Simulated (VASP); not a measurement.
# Cr2B (I4/mcm) in VASP: a series of runs

Runs on Cr2B. Level: PBEsol. Tasks: relaxation of cell and atoms, relaxation of shape and atoms at fixed volume.

Program: VASP 6.6.1. These are calculated values, not measurements. Logs are shortened: lines on timing, memory, paths and dates and some standing lists are left out, and cuts for length are marked.

## (1) The cell of the first run

The structure is tetragonal, space group I4/mcm (No. 140). The conventional cell has a = 4.877 Å, b = 4.877 Å, c = 4.059 Å, α = 90.00°, β = 90.00°, γ = 90.00°. Within 2.8 Å of Cr (site symmetry m2m) lie 4 B at 2.09 Å and 11 Cr at 2.27 to 2.59 Å. B (site symmetry 422) has 2 B at 2.03 Å and 8 Cr at 2.09 Å within 2.7 Å.

## (2) Relaxation of cell and atoms, PBEsol, target pressure 50 GPa, at which the enthalpy is minimised

INCAR

```
PREC     = Accurate       # precision mode
ENCUT    = 500            # plane-wave cutoff, eV
EDIFF    = 1E-7           # SCF threshold, eV
ISMEAR   = 0              # smearing method
SIGMA    = 0.1            # smearing width, eV
LREAL    = F              # projectors in reciprocal space
LASPH    = T              # aspherical terms in the spheres
NELM     = 120            # most SCF steps
ALGO     = Normal         # electronic algorithm
ISIF     = 3              # what is computed and relaxed
LWAVE    = F              # write WAVECAR
LCHARG   = F              # write CHGCAR
GGA      = PS             # functional
IBRION   = 2              # ionic algorithm
NSW      = 70             # ionic steps
EDIFFG   = -0.008         # ionic threshold
PSTRESS  = 500.0        
GGA_COMPAT= F            
NELMIN   = 4
```

KPOINTS

```
regular mesh
0
Gamma
  12 12 12
```

POSCAR

```
Cr2B
1.0
   -2.4383144016      2.4383144016      2.0296162808
    2.4383144016     -2.4383144016      2.0296162808
    2.4383144016      2.4383144016     -2.0296162808
Cr B
4 2
Direct
    0.6643890541      0.1643890541      0.8287781082
    0.1643890541      0.3356109459      0.5000000000
    0.3356109459      0.8356109459      0.1712218918
    0.8356109459      0.6643890541      0.5000000000
    0.2500000000      0.2500000000      0.0000000000
    0.7500000000      0.7500000000      0.0000000000
```

Potentials or basis: VASP PAW PBE potentials, release 64 (Cr_pv, B).

Started as:

```console
> cat potpaw_PBE.64/Cr_pv/POTCAR potpaw_PBE.64/B/POTCAR > POTCAR
> mpirun -np 1 vasp_std > vasp.out
```

OUTCAR:

```text
PREC = Accurate
   ENCUT = 500
   EDIFF = 1E-7
   ISMEAR = 0
   LREAL = F
   LASPH = T
   NELM = 120
   ISIF = 3
   GGA = PS
   IBRION = 2
   NSW = 70
   EDIFFG = -0.008
   PSTRESS = 500.0
   NELMIN = 4

 ion  position               nearest neighbor table
   1  0.664  0.164  0.829-   5 2.09   6 2.09   5 2.09   6 2.09   3 2.27   3 2.35   3 2.35   2 2.58
                             4 2.58   4 2.58   2 2.58   2 2.59   4 2.59   4 2.59   2 2.59
   2  0.164  0.336  0.500-   6 2.09   5 2.09   5 2.09   6 2.09   4 2.27   4 2.35   4 2.35   3 2.58
                             1 2.58   3 2.58   1 2.58   1 2.59   3 2.59   3 2.59   1 2.59
   3  0.336  0.836  0.171-   5 2.09   6 2.09   5 2.09   6 2.09   1 2.27   1 2.35   1 2.35   2 2.58
                             4 2.58   4 2.58   2 2.58   4 2.59   2 2.59   4 2.59   2 2.59
   4  0.836  0.664  0.500-   5 2.09   6 2.09   6 2.09   5 2.09   2 2.27   2 2.35   2 2.35   1 2.58
                             1 2.58   3 2.58   3 2.58   1 2.59   3 2.59   1 2.59   3 2.59
   5  0.250  0.250  0.000-   6 2.03   6 2.03   1 2.09   3 2.09   3 2.09   4 2.09   2 2.09   4 2.09
                             1 2.09   2 2.09
   6  0.750  0.750  0.000-   5 2.03   5 2.03   1 2.09   3 2.09   4 2.09   3 2.09   4 2.09   1 2.09
                             2 2.09   2 2.09

  LATTYP: Found a body centered tetragonal cell.
 ALAT       =     4.8766288032
 C/A-ratio  =     0.8323849785

  Lattice vectors:

 A1 = (  -2.4383144016,   2.4383144016,   2.0296162808)
 A2 = (   2.4383144016,  -2.4383144016,   2.0296162808)
 A3 = (   2.4383144016,   2.4383144016,  -2.0296162808)

Analysis of symmetry for initial positions (statically):
=====================================================================
 Subroutine PRICEL returns:
 Original cell was already a primitive cell.

 Routine SETGRP: Setting up the symmetry group for a
 body centered tetragonal supercell.

 Subroutine GETGRP returns: Found 16 space group operations
 (whereof  8 operations were pure point group operations)
 out of a pool of 16 trial point group operations.

The static configuration has the point symmetry C_4h.
 The point group associated with its full space group is D_4h.

Analysis of symmetry for dynamics (positions and initial velocities):
=====================================================================
 Subroutine PRICEL returns:
 Original cell was already a primitive cell.

 Routine SETGRP: Setting up the symmetry group for a
 body centered tetragonal supercell.

 Subroutine GETGRP returns: Found 16 space group operations
 (whereof  8 operations were pure point group operations)
 out of a pool of 16 trial point group operations.

The dynamic configuration has the point symmetry C_4h.
 The point group associated with its full space group is D_4h.

 Subroutine INISYM returns: Found 16 space group operations
 (whereof  8 operations are pure point group operations),
 and found     1 'primitive' translations

----------------------------------------------------------------------------------------

                                     Primitive cell

  volume of cell :      48.2673

  direct lattice vectors                    reciprocal lattice vectors
    -2.438314402  2.438314402  2.029616281     0.000000000  0.205059692  0.246351985
     2.438314402 -2.438314402  2.029616281     0.205059692  0.000000000  0.246351985
     2.438314402  2.438314402 -2.029616281     0.205059692  0.205059692  0.000000000

  length of vectors
     4.001261862  4.001261862  4.001261862     0.320528903  0.320528903  0.289998197

  position of ions in fractional coordinates (direct lattice)
     0.664389054  0.164389054  0.828778108
     0.164389054  0.335610946  0.500000000
     0.335610946  0.835610946  0.171221892
     0.835610946  0.664389054  0.500000000
     0.250000000  0.250000000  0.000000000
     0.750000000  0.750000000  0.000000000

  ion indices of the primitive-cell ions
   primitive index   ion index
                 1           1
                 2           2
                 3           3
                 4           4
                 5           5
                 6           6

----------------------------------------------------------------------------------------

 KPOINTS: regular mesh

Automatic generation of k-mesh.
 Grid dimensions read from file:
 generate k-points for:   12   12   12

 Generating k-lattice:

  Cartesian coordinates                     Fractional coordinates (reciprocal lattice)
     0.000000000  0.017088308  0.020529332     0.083333333 -0.000000000  0.000000000
     0.017088308  0.000000000  0.020529332    -0.000000000  0.083333333  0.000000000
     0.017088308  0.017088308  0.000000000     0.000000000  0.000000000  0.083333333

  Length of vectors
     0.026710742  0.026710742  0.024166516

  Shift w.r.t. Gamma in fractional coordinates (k-lattice)
     0.000000000  0.000000000  0.000000000

 Subroutine IBZKPT returns following result:
 ===========================================

 Found    163 irreducible k-points:

 Following reciprocal coordinates:
            Coordinates               Weight
  0.000000  0.000000  0.000000      1.000000
  0.083333 -0.000000  0.000000      8.000000
  0.166667  0.000000 -0.000000      8.000000
  0.250000  0.000000  0.000000      8.000000
  0.333333 -0.000000  0.000000      8.000000
  0.416667  0.000000 -0.000000      8.000000
[... 16 lines left out ...]
  0.500000  0.166667  0.000000     16.000000
 -0.416667  0.166667 -0.000000     16.000000
 [... further k-points ...]
   k-points           NKPTS =    163   k-points in BZ     NKDIM =    163   number of bands    NBANDS=     32
   number of dos      NEDOS =    301   number of ions     NIONS =      6
   total plane-waves  NPLWV =  27000
   dimension x,y,z NGX =    30 NGY =   30 NGZ =   30
   dimension x,y,z NGXF=    60 NGYF=   60 NGZF=   60
   ions per type =               4   2
   NGX,Y,Z   is equivalent  to a cutoff of  12.46, 12.46, 12.46 a.u.
   NGXF,Y,Z  is equivalent  to a cutoff of  24.93, 24.93, 24.93 a.u.
 SYSTEM =  unknown system
   PREC   = accura    normal or accurate (medium, high low for compatibility)
   ISTART =      0    job   : 0-new  1-cont  2-samecut
   ICHARG =      2    charge: 1-file 2-atom 10-const
   ISPIN  =      1    spin polarized calculation?
   LNONCOLLINEAR =      F non collinear calculations
   LSORBIT =      F    spin-orbit coupling
   LASPH  =      T    aspherical Exc in radial PAW
   ENCUT  =  500.0 eV  36.75 Ry    6.06 a.u.   7.30  7.30  7.30*2*pi/ulx,y,z
   NELM   =    120;   NELMIN=  4; NELMDL= -5     # of ELM steps
   EDIFF  = 0.1E-06   stopping-criterion for ELM
   LREAL  =      F    real-space projection
   EDIFFG = -.8E-02   stopping-criterion for IOM
   NSW    =     70    number of steps for IOM
   IBRION =      2    ionic relax: 0-MD 1-quasi-New 2-CG
   NFREE  =      1    steps in history (QN), initial steepest desc. (CG)
   ISIF   =      3    stress and relaxation
   ISYM   =      2    0-nonsym 1-usesym 2-fastsym
   POTIM  = 0.5000    time-step for ionic-motion
   TEBEG  =    0.0;   TEEND  =   0.0 temperature during run
   PSTRESS=  500.0 pullay stress
   NELECT =      54.0000    total number of electrons
   NUPDOWN=      -1.0000    fix difference up-down
   EMIN   =  10.00;   EMAX   =-10.00  energy-range for DOS
   EFERMI =   0.00;   METHOD = LEGACY
   ISMEAR =     0;   SIGMA  =   0.10  broadening in eV -4-tet -1-fermi 0-gaus
   EFERMI_NEDOS =   21; number of points for ismear=-14 and -15
   IALGO  =     38    algorithm
   IMIX   =      4    mixing-type and parameters
     AMIX     =   0.40;   BMIX     =  1.00
     AMIX_MAG =   1.60;   BMIX_MAG =  1.00
  volume/ion in A,a.u.               =       8.04        54.29
  Fermi-wavevector in a.u.,A,eV,Ry     =   1.699502  3.211593 39.297796  2.888306
  Thomas-Fermi vector in A             =   2.779807
   LORBIT       =      0    0 simple, 1 ext, 2 COOP (PROOUT), +10 PAW based schemes
   GGA     = PS    functional components
   LHFCALC =     F    Hartree Fock is set to
   AEXX    =    0.0000 exact exchange contribution
   IVDW    =     0    specifies the selected vdW correction
   LEPSILON=     F    determine dielectric tensor
   LRPA    =     F    only Hartree local field effects (RPA)
 conjugate gradient relaxation of ions
 non-spin polarized calculation
 Gauss-broadening in eV      SIGMA  =   0.10
  energy-cutoff  :      500.00
  volume of cell :       48.27
 maximum number of plane-waves:      1242
 NGX is ok and might be reduce to    30
   NGX = 15   NGY = 15   NGZ = 15

--------------------------------------- Ionic step        1  -------------------------------------------

 number of electron      54.0000024 magnetization

 Free energy of the ion-electron system (eV)
  ---------------------------------------------------
  ext. energy  EPLUGINS =         0.00000000
  ---------------------------------------------------
  free energy    TOTEN  =       -56.65248942 eV

  energy without entropy =      -56.63020526  energy(sigma->0) =      -56.64134734

------------------------ aborting loop because EDIFF is reached ----------------------------------------

  FORCE on cell =-STRESS in cart. coord.  units (eV):
  Direction    XX          YY          ZZ          XY          YZ          ZX
  --------------------------------------------------------------------------------------
  -------------------------------------------------------------------------------------
  Total       15.4362947     15.4362947     15.3933195      0.0000000     -0.0000000      0.0000000
  in kB      512.3896017    512.3896017    510.9630880      0.0000000     -0.0000000      0.0000000
  external PRESSURE =      11.9140972 kB  Pullay stress =     500.0000000 kB
[... 153 lines left out ...]
  enthalpy is  TOTEN    =       -41.5910937949 eV   P V=       15.0812382589

--------------------------------------- Ionic step        5  -------------------------------------------

 number of electron      54.0000015 magnetization

 Free energy of the ion-electron system (eV)
  ---------------------------------------------------
  ext. energy  EPLUGINS =         0.00000000
  ---------------------------------------------------
  free energy    TOTEN  =       -56.68437237 eV

  energy without entropy =      -56.66249172  energy(sigma->0) =      -56.67343204

 E-fermi :  12.8589     XC(G=0): -14.7104

 val. band max:       12.8552008764   @ k =  -0.4167  -0.4167   0.0833
 cond. band min:      12.8599445498   @ k =  -0.3333   0.4167   0.2500
 fundamental gap:      0.0047436734
 Fermi energy:        12.8588943935

 k-point     1 :       0.0000    0.0000    0.0000
  band No.  band energies     occupation
      1     -30.4335      2.00000
      2     -30.2982      2.00000
      3     -30.2982      2.00000
      4     -30.2761      2.00000
      5     -30.2761      2.00000
      6     -30.2444      2.00000
[... 829 lines left out ...]
     31      14.4636      0.00000
     32      14.7815      0.00000

 [... further k-points ...]

------------------------ aborting loop because EDIFF is reached ----------------------------------------

  FORCE on cell =-STRESS in cart. coord.  units (eV):
  Direction    XX          YY          ZZ          XY          YZ          ZX
  --------------------------------------------------------------------------------------
  -------------------------------------------------------------------------------------
  Total       15.0951134     15.0951134     15.0877062      0.0000000     -0.0000000      0.0000000
  in kB      500.0655221    500.0655221    499.8201384      0.0000000     -0.0000000      0.0000000
  external PRESSURE =      -0.0162725 kB  Pullay stress =     500.0000000 kB
[... 21 lines left out ...]
  FREE ENERGIE OF THE ION-ELECTRON SYSTEM (eV)
  ---------------------------------------------------
  free  energy   TOTEN  =       -56.6843723719 eV

  energy  without entropy=      -56.6624917154  energy(sigma->0) =      -56.67343204

  enthalpy is  TOTEN    =       -41.5912368304 eV   P V=       15.0931355416

 reached required accuracy - stopping structural energy minimisation
```

Run time: 9 min. Hardware: 1 thread of Intel Xeon 6975P-C (Granite Rapids), shared host; peak memory 0.31 GiB.

Results:

- Free energy: -56.6844 eV
- Relaxed volume: 8.06 Å³/atom
- Relaxed cell: a = 4.004 Å, b = 4.004 Å, c = 4.004 Å, α = 104.90°, β = 104.90°, γ = 119.05°
- Space group after relaxing (to 0.1 Å): I4/mcm (No. 140)
- Energy change on relaxing (the run minimises the enthalpy): -5.3 meV/atom
- Ionic steps: 5
- Pressure after relaxing: 50.0 GPa
- Band gap on the k mesh: zero (bands 27 and 28 overlap by 0.76 eV)

The path:
| step | energy change (eV) | largest force (eV/Å) | pressure (GPa) | volume (Å³) |
| --- | --- | --- | --- | --- |
| 1 | 0.0000 | 0.1364 | 51.19 | 48.27 |
| 2 | -0.1290 | 0.0447 | 46.59 | 48.69 |
| 3 | -0.0526 | 0.0643 | 49.36 | 48.43 |
| 4 | -0.0198 | 0.0345 | 50.37 | 48.33 |
| 5 | -0.0319 | 0.0013 | 50.00 | 48.36 |

Final structure:
```cif
data_structure
_symmetry_space_group_name_H-M 'P 1'
_symmetry_Int_Tables_number 1
_cell_length_a 4.0040
_cell_length_b 4.0040
_cell_length_c 4.0040
_cell_angle_alpha 104.903
_cell_angle_beta 104.903
_cell_angle_gamma 119.055
_cell_volume 48.36
loop_
_atom_site_label
_atom_site_type_symbol
_atom_site_fract_x
_atom_site_fract_y
_atom_site_fract_z
_atom_site_occupancy
Cr1 Cr 0.66363 0.16363 0.82725 1
Cr2 Cr 0.16363 0.33637 0.50000 1
Cr3 Cr 0.33637 0.83637 0.17275 1
Cr4 Cr 0.83637 0.66363 0.50000 1
B1 B 0.25000 0.25000 0.00000 1
B2 B 0.75000 0.75000 0.00000 1
```

Levels at points of the mesh, in eV from the Fermi level:
```csv
k point,band 23,band 24,band 25,band 26,band 27,band 28,band 29,band 30,band 31,band 32
"(0.00, 0.00, 0.00)",-2.94,-2.26,-0.83,-0.45,-0.19,0.26,0.26,0.97,1.58,1.58
"(0.50, 0.00, 0.00)",-2.37,-2.37,-1.18,-1.18,0.17,0.17,1.35,1.35,1.72,1.72
"(0.50, 0.50, 0.00)",-2.38,-1.79,-0.78,-0.58,-0.41,0.35,0.35,0.73,1.70,2.21
"(0.50, 0.50, 0.50)",-1.62,-1.43,-1.43,-1.19,-0.62,-0.21,0.32,0.32,1.36,2.11
```

Caveat: the cell is relaxed towards a set pressure, so the run minimises the enthalpy, not the energy; the PAW data sets were made with another functional, which shifts forces and pressure a little; the run has no spin polarisation. Spin polarisation is off, so any magnetic state and its effect on volume and gap are missing.

(Continued in part 2 of 3.)
